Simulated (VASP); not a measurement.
# ZnCu2SnS4: formation energy of a vacancy on the Cu site, part 4 of 4

Aim: the formation energy and local structure of a vacancy on the Cu site in ZnCu2SnS4. The start is a cell from a database of measured crystal structures.

VASP 6.6.1, plane waves and PAW; the level of theory is named at each step.

So far. Step 4 (Reference Cu): The run ended after 7 ionic steps, 0.013 eV below its first step, once forces and stress met EDIFFG = -0.02. Step 4 (Reference Cu): Energy at zero smearing: -4.31643 eV.

## (5) Relaxing the defect

This step: PBEsol, no spin polarisation; plane waves and PAW (Sn, Zn, Cu, S) (VASP 6.6.1).

System of this step: Zn4Cu7Sn4S16. The cell holds 31 atoms: 4 Sn, 4 Zn, 7 Cu and 16 S. Cell: a = 10.743 Å, b = 7.609 Å, c = 13.165 Å, α = 90.0°, β = 144.7°, γ = 90.0°. It derives from ZnCu2SnS4. Nearest the centre at fractional (0.500, 0.750, 0.250): S26 at 2.27 Å, S16 at 2.27 Å, S20 at 2.27 Å, S30 at 2.27 Å, Cu12 at 3.80 Å, Sn3 at 3.80 Å, Sn2 at 3.80 Å, Sn1 at 3.80 Å.

The host is treated as a metal, since its gap is under 0.3 eV or closed. The run keeps 4 symmetry operations, which cuts the number of k-points but bars distortions that break them. The atoms relax at the host's fixed cell.

Contents of INCAR:

```
SYSTEM = Zn4Cu7Sn4S16
PREC = Normal
ENCUT = 300
EDIFF = 1E-05
NELM = 120
ISMEAR = 1
SIGMA = 0.2
LREAL = Auto
ALGO = Fast
GGA = PS
NBANDS = 140
LASPH = .TRUE.
LORBIT = 11
LWAVE = False
LCHARG = .TRUE.
KPAR = 4
IBRION = 2
NSW = 50
ISIF = 2
EDIFFG = -0.03
POTIM = 0.4
MAXMIX = 40
ISYM = 2
```

Contents of POSCAR:

```
Zn4Cu7Sn4S16
1.0
    0.0000000000      0.0000000000     10.7433331522
    5.3803314746     -5.3803314746      0.0000000000
    5.3803314746      5.3803314746    -10.7433331522
Sn Zn Cu S
4 4 7 16
Direct
    0.5000000000      0.0000000000      0.0000000000
    0.5000000000      0.0000000000      0.5000000000
    0.0000000000      0.5000000000      0.0000000000
    0.0000000000      0.5000000000      0.5000000000
    0.5000000000      0.2500000000      0.2500000000
    0.5000000000      0.2500000000      0.7500000000
    0.0000000000      0.7500000000      0.2500000000
    0.0000000000      0.7500000000      0.7500000000
    0.5000000000      0.7500000000      0.7500000000
    0.0000000000      0.2500000000      0.2500000000
    0.0000000000      0.2500000000      0.7500000000
    0.0000000000      0.0000000000      0.0000000000
    0.0000000000      0.0000000000      0.5000000000
    0.5000000000      0.5000000000      0.0000000000
    0.5000000000      0.5000000000      0.5000000000
    0.6339340300      0.9957391500      0.2638826900
    0.6339340300      0.9957391500      0.7638826900
    0.1339340300      0.4957391500      0.2638826900
    0.1339340300      0.4957391500      0.7638826900
    0.6256878100      0.7361173100      0.4957391500
    0.6256878100      0.7361173100      0.9957391500
    0.1256878100      0.2361173100      0.4957391500
    0.1256878100      0.2361173100      0.9957391500
    0.1061686500      0.0042608500      0.2361173100
    0.1061686500      0.0042608500      0.7361173100
    0.6061686500      0.5042608500      0.2361173100
    0.6061686500      0.5042608500      0.7361173100
    0.6342095100      0.2638826900      0.0042608500
    0.6342095100      0.2638826900      0.5042608500
    0.1342095100      0.7638826900      0.0042608500
    0.1342095100      0.7638826900      0.5042608500
```

Contents of KPOINTS:

```
Automatic mesh
0
Gamma
4 4 4
0 0 0
```

The projector-augmented-wave data sets are Sn, Zn, Cu and S (PBE family, release 64).

The run is started by

```console
> mpirun -np 4 vasp_std
```

Log:

```text
[banner, memory and clock lines left out]
running    4 mpi-ranks, on    1 nodes
 distrk:  each k-point on    1 cores,    4 groups
 distr:  one band on    1 cores,    1 groups

 POSCAR found type information on POSCAR SnZnCuS
 POSCAR found :  4 types and      31 ions
 [... a notice as in an earlier step ...]

 LDA part: xc-table for (Slater+PW92), standard interpolation
 POSCAR, INCAR and KPOINTS ok, starting setup
 FFT: planning ... GRIDC
 FFT: planning ... GRID_SOFT
 FFT: planning ... GRID
 WAVECAR not read
 entering main loop
       N       E                     dE             d eps       ncg     rms          rms(c)
DAV:   1     0.186917701439E+04    0.18692E+04   -0.69337E+04  5040   0.122E+03
DAV:   2     0.205749029211E+03   -0.16634E+04   -0.15963E+04  5104   0.356E+02
DAV:   3    -0.116247796568E+03   -0.32200E+03   -0.31055E+03  6712   0.169E+02
DAV:   4    -0.148899043037E+03   -0.32651E+02   -0.32048E+02  7896   0.617E+01
DAV:   5    -0.149649981455E+03   -0.75094E+00   -0.74489E+00  7856   0.114E+01    0.368E+01
RMM:   6    -0.149500777449E+03    0.14920E+00   -0.20595E+02  5080   0.764E+01    0.254E+01
RMM:   7    -0.137626132926E+03    0.11875E+02   -0.67970E+01  5412   0.458E+01    0.133E+01
RMM:   8    -0.138469798529E+03   -0.84367E+00   -0.12017E+01  5796   0.143E+01    0.739E+00
RMM:   9    -0.137957187019E+03    0.51261E+00   -0.52078E+00  5664   0.115E+01    0.257E+00
RMM:  10    -0.137977722185E+03   -0.20535E-01   -0.20575E+00  6300   0.399E+00    0.208E+00
RMM:  11    -0.137895696010E+03    0.82026E-01   -0.53220E-01  5651   0.238E+00    0.625E-01
RMM:  12    -0.137908177016E+03   -0.12481E-01   -0.15227E-01  6033   0.996E-01    0.508E-01
RMM:  13    -0.137908124264E+03    0.52752E-04   -0.21839E-02  6388   0.470E-01    0.299E-01
RMM:  14    -0.137908348921E+03   -0.22466E-03   -0.12116E-02  6043   0.334E-01    0.132E-01
RMM:  15    -0.137908328930E+03    0.19991E-04   -0.21209E-03  5768   0.162E-01    0.680E-02
RMM:  16    -0.137908451402E+03   -0.12247E-03   -0.11800E-03  6410   0.825E-02    0.304E-02
RMM:  17    -0.137908433949E+03    0.17453E-04   -0.38902E-04  5700   0.514E-02    0.196E-02
RMM:  18    -0.137908426301E+03    0.76477E-05   -0.61355E-05  4140   0.314E-02
   1 F= -.13790843E+03 E0= -.13791177E+03  d E =-.137908E+03
 curvature:   0.00 expect dE= 0.000E+00 dE for cont linesearch  0.000E+00
 trial: gam= 0.00000 g(F)=  0.133E+00 g(S)=  0.000E+00 ort = 0.000E+00 (trialstep = 0.100E+01)
 search vector abs. value=  0.133E+00
 bond charge predicted
       N       E                     dE             d eps       ncg     rms          rms(c)
DAV:   1    -0.137978548019E+03   -0.70114E-01   -0.61855E+00  5656   0.608E+00    0.124E+00
RMM:   2    -0.137995415846E+03   -0.16868E-01   -0.22001E-01  6325   0.174E+00    0.369E-01
RMM:   3    -0.137998880989E+03   -0.34651E-02   -0.51003E-02  6665   0.579E-01    0.355E-01
RMM:   4    -0.137997129013E+03    0.17520E-02   -0.13266E-02  6130   0.315E-01    0.197E-01
RMM:   5    -0.137997032216E+03    0.96796E-04   -0.53215E-03  5583   0.315E-01    0.193E-01
RMM:   6    -0.137996737032E+03    0.29518E-03   -0.13512E-03  5695   0.175E-01    0.721E-02
RMM:   7    -0.137996693232E+03    0.43799E-04   -0.75497E-04  6353   0.599E-02    0.443E-02
RMM:   8    -0.137996735161E+03   -0.41929E-04   -0.13996E-04  5080   0.399E-02    0.473E-02
RMM:   9    -0.137996687373E+03    0.47788E-04   -0.19495E-04  5662   0.504E-02    0.134E-02
RMM:  10    -0.137996688170E+03   -0.79664E-06   -0.25171E-05  3203   0.230E-02
   2 F= -.13799669E+03 E0= -.13799931E+03  d E =-.882619E-01
[... from here on, the cycles between the ionic steps are left out ...]
   3 F= -.13800625E+03 E0= -.13800852E+03  d E =-.978189E-01
   4 F= -.13802616E+03 E0= -.13802850E+03  d E =-.199108E-01
   5 F= -.13804776E+03 E0= -.13805017E+03  d E =-.415195E-01
   6 F= -.13805730E+03 E0= -.13805979E+03  d E =-.954010E-02
   7 F= -.13805863E+03 E0= -.13806115E+03  d E =-.108628E-01
   8 F= -.13806251E+03 E0= -.13806506E+03  d E =-.387908E-02
   9 F= -.13806279E+03 E0= -.13806535E+03  d E =-.416146E-02
  10 F= -.13806425E+03 E0= -.13806684E+03  d E =-.146387E-02
 trial-energy change:   -0.001464  1 .order   -0.001404   -0.001933   -0.000874
 step:   3.1294(harm=  3.7065)  dis= 0.00626  next Energy=  -138.064499 (dE=-0.171E-02)
 bond charge predicted
       N       E                     dE             d eps       ncg     rms          rms(c)
DAV:   1    -0.138064085033E+03    0.16822E-03   -0.17030E-01  5488   0.102E+00    0.163E-01
RMM:   2    -0.138064421529E+03   -0.33650E-03   -0.34816E-03  5903   0.271E-01    0.113E-01
RMM:   3    -0.138064562540E+03   -0.14101E-03   -0.13894E-03  5886   0.101E-01    0.109E-01
RMM:   4    -0.138064588944E+03   -0.26404E-04   -0.24393E-04  5331   0.475E-02    0.110E-01
RMM:   5    -0.138064590295E+03   -0.13515E-05   -0.20041E-05  3045   0.177E-02
  11 F= -.13806459E+03 E0= -.13806719E+03  d E =-.180140E-02
 curvature:  -2.25 expect dE=-0.711E-03 dE for cont linesearch -0.216E-04
 trial: gam= 0.20111 g(F)=  0.316E-03 g(S)=  0.000E+00 ort = 0.112E-03 (trialstep = 0.225E+01)
 search vector abs. value=  0.414E-03
 reached required accuracy - stopping structural energy minimisation
```

Wall time 26 min (4 MPI ranks of AMD EPYC 7R43, shared host); peak memory 2.5 GiB; 1.7 h of CPU time.

OUTCAR, selected parts (step 5):

```text
   k-points           NKPTS =     18   k-points in BZ     NKDIM =     18   number of bands    NBANDS=    140

   NELECT =     237.0000    total number of electrons

 E-fermi :   4.0359

 k-point     1 :       0.0000    0.0000    0.0000
  band No.  band energies     occupation
    ...
    112       3.4326      2.00017
    113       3.6598      2.02306
    114       3.6599      2.02311
    115       3.7793      2.06995
    116       3.8613      2.01282
    117       4.1890      0.03861
    118       4.1892      0.03821
    119       4.2234     -0.03476
    120       4.6089     -0.00039
    121       4.9740     -0.00000
    ...

  Total       -5.8358073     -5.8358073     -5.3550255     -0.0000018      0.0000000      0.0000000
  in kB      -15.0322649    -15.0322649    -13.7938349     -0.0000048      0.0000000      0.0000000
  external PRESSURE =     -14.6194549 kB  Pullay stress =       0.0000000 kB

 POSITION                                       TOTAL-FORCE (eV/Angst)
 -----------------------------------------------------------------------------------
      0.03680      0.02614      5.33034         0.001681      0.001478     -0.022754
      8.04435     -2.65337      0.04132        -0.001478      0.001681      0.022754
      8.09664      2.65337    -10.70201         0.001478     -0.001681      0.022754
      5.34353     -0.02614      5.33034        -0.001681     -0.001478     -0.022754
      2.69017      0.00000      2.76601        -0.000000     -0.000000     -0.006968
      5.38033      2.69017     -2.68583        -0.000000     -0.000000      0.000000
      5.38033     -2.69017     -2.68583        -0.000000     -0.000000      0.000000
      8.07050      0.00000      2.60566        -0.000000     -0.000000      0.006968
      8.07050      0.00000     -2.69041        -0.000000     -0.000000      0.002554
      2.69017      0.00000     -2.68126        -0.000000     -0.000000     -0.002554
      5.38033      2.69017     -8.05750        -0.000000     -0.000000      0.000000
     10.72778      0.02066    -10.72064        -0.004360      0.013224      0.023753
      2.66951      2.65728      5.34897        -0.013224     -0.004360     -0.023753
      2.71083     -2.65728      5.34897         0.013224      0.004360     -0.023753
      5.41322     -0.02066      0.02269         0.004360     -0.013224      0.023753
      6.73255     -3.90239      3.93071        -0.006067     -0.016145      0.010543
      9.46610     -1.24623     -1.39275         0.000366      0.003662     -0.006888
      4.08032     -1.25124     -1.38408         0.010513      0.005436      0.005435
      6.78450      1.43894     -6.76244        -0.003898      0.002723      0.008818
      6.59256     -1.33794      1.44096         0.016145     -0.006067     -0.010543
      9.32174      1.39015     -3.98758        -0.005436      0.010513     -0.005435
      3.93640      1.39560     -3.97892        -0.003662      0.000366      0.006888
      6.63156      4.09434     -9.35256        -0.002723     -0.003898     -0.008818
      1.30001      1.25124     -1.38408        -0.010513     -0.005436      0.005435
[...]
-----------------------------------------------------------------------------------
    total drift:                                0.000733     -0.000126      0.001777

  FREE ENERGIE OF THE ION-ELECTRON SYSTEM (eV)
  ---------------------------------------------------
  free  energy   TOTEN  =      -138.0645902952 eV

  energy  without entropy=     -138.0723890529  energy(sigma->0) =     -138.06718988

[... 6 parts as in an earlier step ...]

[... 11 further parts left out ...]
```

This run has no spin polarisation, so a moment on Cu, if there is one, isn't seen. Its electron count is odd, so without a moment it is a metal by construction.

The steps of the relaxation:

```csv
step,energy less that of the first step (eV),largest force (eV/Å)
1,0.0000,0.7313
2,-0.0883,0.3213
3,-0.0978,0.2597
4,-0.1177,0.2143
5,-0.1393,0.1329
6,-0.1489,0.0766
7,-0.1502,0.0905
8,-0.1541,0.0406
9,-0.1544,0.0391
10,-0.1558,0.0302
11,-0.1562,0.0275
```

The atoms that moved most (Å):

```csv
atom,dx,dy,dz,length
Zn8,0.000,0.000,-0.080,0.080
Zn5,0.000,0.000,0.080,0.080
S16,-0.045,0.035,-0.045,0.072
S20,-0.035,-0.045,0.045,0.072
S30,0.035,0.045,0.045,0.072
S26,0.045,-0.035,-0.045,0.072
Sn2,-0.026,0.037,0.041,0.061
Sn1,0.037,0.026,-0.041,0.061
```

The relaxed structure:

```cif
data_structure
_symmetry_space_group_name_H-M 'P 1'
_symmetry_Int_Tables_number 1
_cell_length_a 10.7433
_cell_length_b 7.6089
_cell_length_c 13.1649
_cell_angle_alpha 90.000
_cell_angle_beta 144.692
_cell_angle_gamma 90.000
_cell_volume 622.00
loop_
_atom_site_label
_atom_site_type_symbol
_atom_site_fract_x
_atom_site_fract_y
_atom_site_fract_z
_atom_site_occupancy
Sn1 Sn 0.50200 0.00099 0.00585 1
Sn2 Sn 0.50484 0.99415 0.50099 1
Sn3 Sn 0.00286 0.50585 0.99901 1
Sn4 Sn 0.99030 0.49901 0.49415 1
Zn5 Zn 0.50746 0.25000 0.25000 1
Zn6 Zn 0.50000 0.25000 0.75000 1
Zn7 Zn 0.00000 0.75000 0.25000 1
Zn8 Zn 0.99254 0.75000 0.75000 1
Cu9 Cu 0.49957 0.75000 0.75000 1
Cu10 Cu 0.00043 0.25000 0.25000 1
Cu11 Cu 0.00000 0.25000 0.75000 1
Cu12 Cu 0.00098 0.99502 0.99886 1
Cu13 Cu 0.99291 0.00114 0.49502 1
Cu14 Cu 0.50286 0.49886 0.00498 1
Cu15 Cu 0.50325 0.50498 0.50114 1
S16 S 0.62888 0.98832 0.26301 1
S17 S 0.63424 0.99551 0.76388 1
S18 S 0.13408 0.49547 0.26291 1
S19 S 0.13476 0.49677 0.76421 1
S20 S 0.62244 0.73699 0.48832 1
S21 S 0.62430 0.73709 0.99547 1
S22 S 0.12515 0.23612 0.49551 1
S23 S 0.12622 0.23579 0.99677 1
S24 S 0.10826 0.00453 0.23709 1
S25 S 0.10633 0.00323 0.73579 1
S26 S 0.60286 0.51168 0.23699 1
S27 S 0.60648 0.50449 0.73612 1
S28 S 0.63413 0.26388 0.00449 1
S29 S 0.63269 0.26421 0.50323 1
S30 S 0.14581 0.76301 0.01168 1
S31 S 0.13336 0.76291 0.50453 1
```

This step gave:

```
electronic cycles       : 109
electrons               : 237
free energy (TOTEN)     : -138.0646 eV
energy at zero smearing : -138.0672 eV
Fermi energy            : 4.036 eV
```

Valence density in the ac plane at fractional y = 0.750, through the centre, with atoms of Zn and Cu and S within 0.45 Å of it. It is the smooth field of the valence electrons, not physical close to the nuclei.

Ten steps, logarithmic in the rise over the least value, from '0' (0 e/Å³) to '9' (15 e/Å³), each cell a mean:
```
244344210000001343343210000001
344432100000012444432100000012
333221000000123343321100000012
234421000000122234421000000112
787410000000113687521000000114
985200000000258986210000001269
841000000012589852000000012689
210000001124675210000001124675
000001223333321000001122233311
000123443321100000123333221000
012344443100000001344443100000
124323421000000123324431000000
344343210000001243234210000001
344432100000012444431000000012
333221000000123343210000000112
234421000000122211000000000112
687521000000011000000000000113
996210000000000000000000000258
852000000000000000000000012589
210000001110000000000001124676
000001223210000000001122223321
000123444210000000123343221000
012343443100000012344443100000
123323431000000124324421000000
```
Columns run along a (10.7 Å), rows up along c (13.2 Å). Atoms in or near the plane, at fractional coordinates: Zn at (0.00, 0.25), Zn at (0.99, 0.75), Cu at (0.50, 0.75), S at (0.62, 0.49), S at (0.62, 0.00), S at (0.15, 0.01), S at (0.13, 0.50).

The run ended after 11 ionic steps, 0.156 eV below its first step, once the forces on the free atoms met EDIFFG = -0.03.

The 4 first neighbours (S) lie 2.27 Å from the site in the perfect crystal and 2.20 Å on average after the relaxation (-3.2 %).

## (6) Formation energies

This step: point defect, PBEsol; plane waves and PAW (VASP 6.6.1).

This step runs nothing: it gathers the runs above.

Numbers from this step:

```yaml
formation_energy_of_the_neutral_defect: 0.8401 eV
```

Formation energy:

```csv
formation energy (eV),largest move (Å)
0.8401,0.08018
```

E_f is E(defect cell) less E(perfect cell), corrected for the atoms exchanged with their references.

References, in eV an atom: Cu -4.316 (crystal Fm-3m). They were run at the supercell's cutoff and functional, without U, and count both elements from their own phases.

## (7) Outcome

- formation energy at charge 0: 0.840 eV

**Reading.** A vacancy on the Cu site costs 0.84 eV, with every exchanged atom at the energy of its element. The 4 first neighbours (S) lie 2.27 Å from the site in the perfect crystal and 2.20 Å on average after the relaxation (-3.2 %). With metallic smearing the value can move by tenths of an eV with the k mesh. The supercell of 32 atoms is small, so interactions between images remain.

[Lines on the potential files, build, host, timing and source positions are cut from VASP's logs without a mark.]

[Logs are printed without paths, hosts, clocks, repeated set-up lines and the standing remarks that a program may print on its own settings, such as how far it seeks lower states.]

[Hosts, paths, dates, database ids (printed as entryN), source tags and the programs' standing remarks are cut or masked in the printed files.]

[In band tables of VASP the shares of atoms and orbitals are scaled to a sum of 1 inside the atoms' spheres.]

[Runs that stopped without an error message from VASP are left out.]
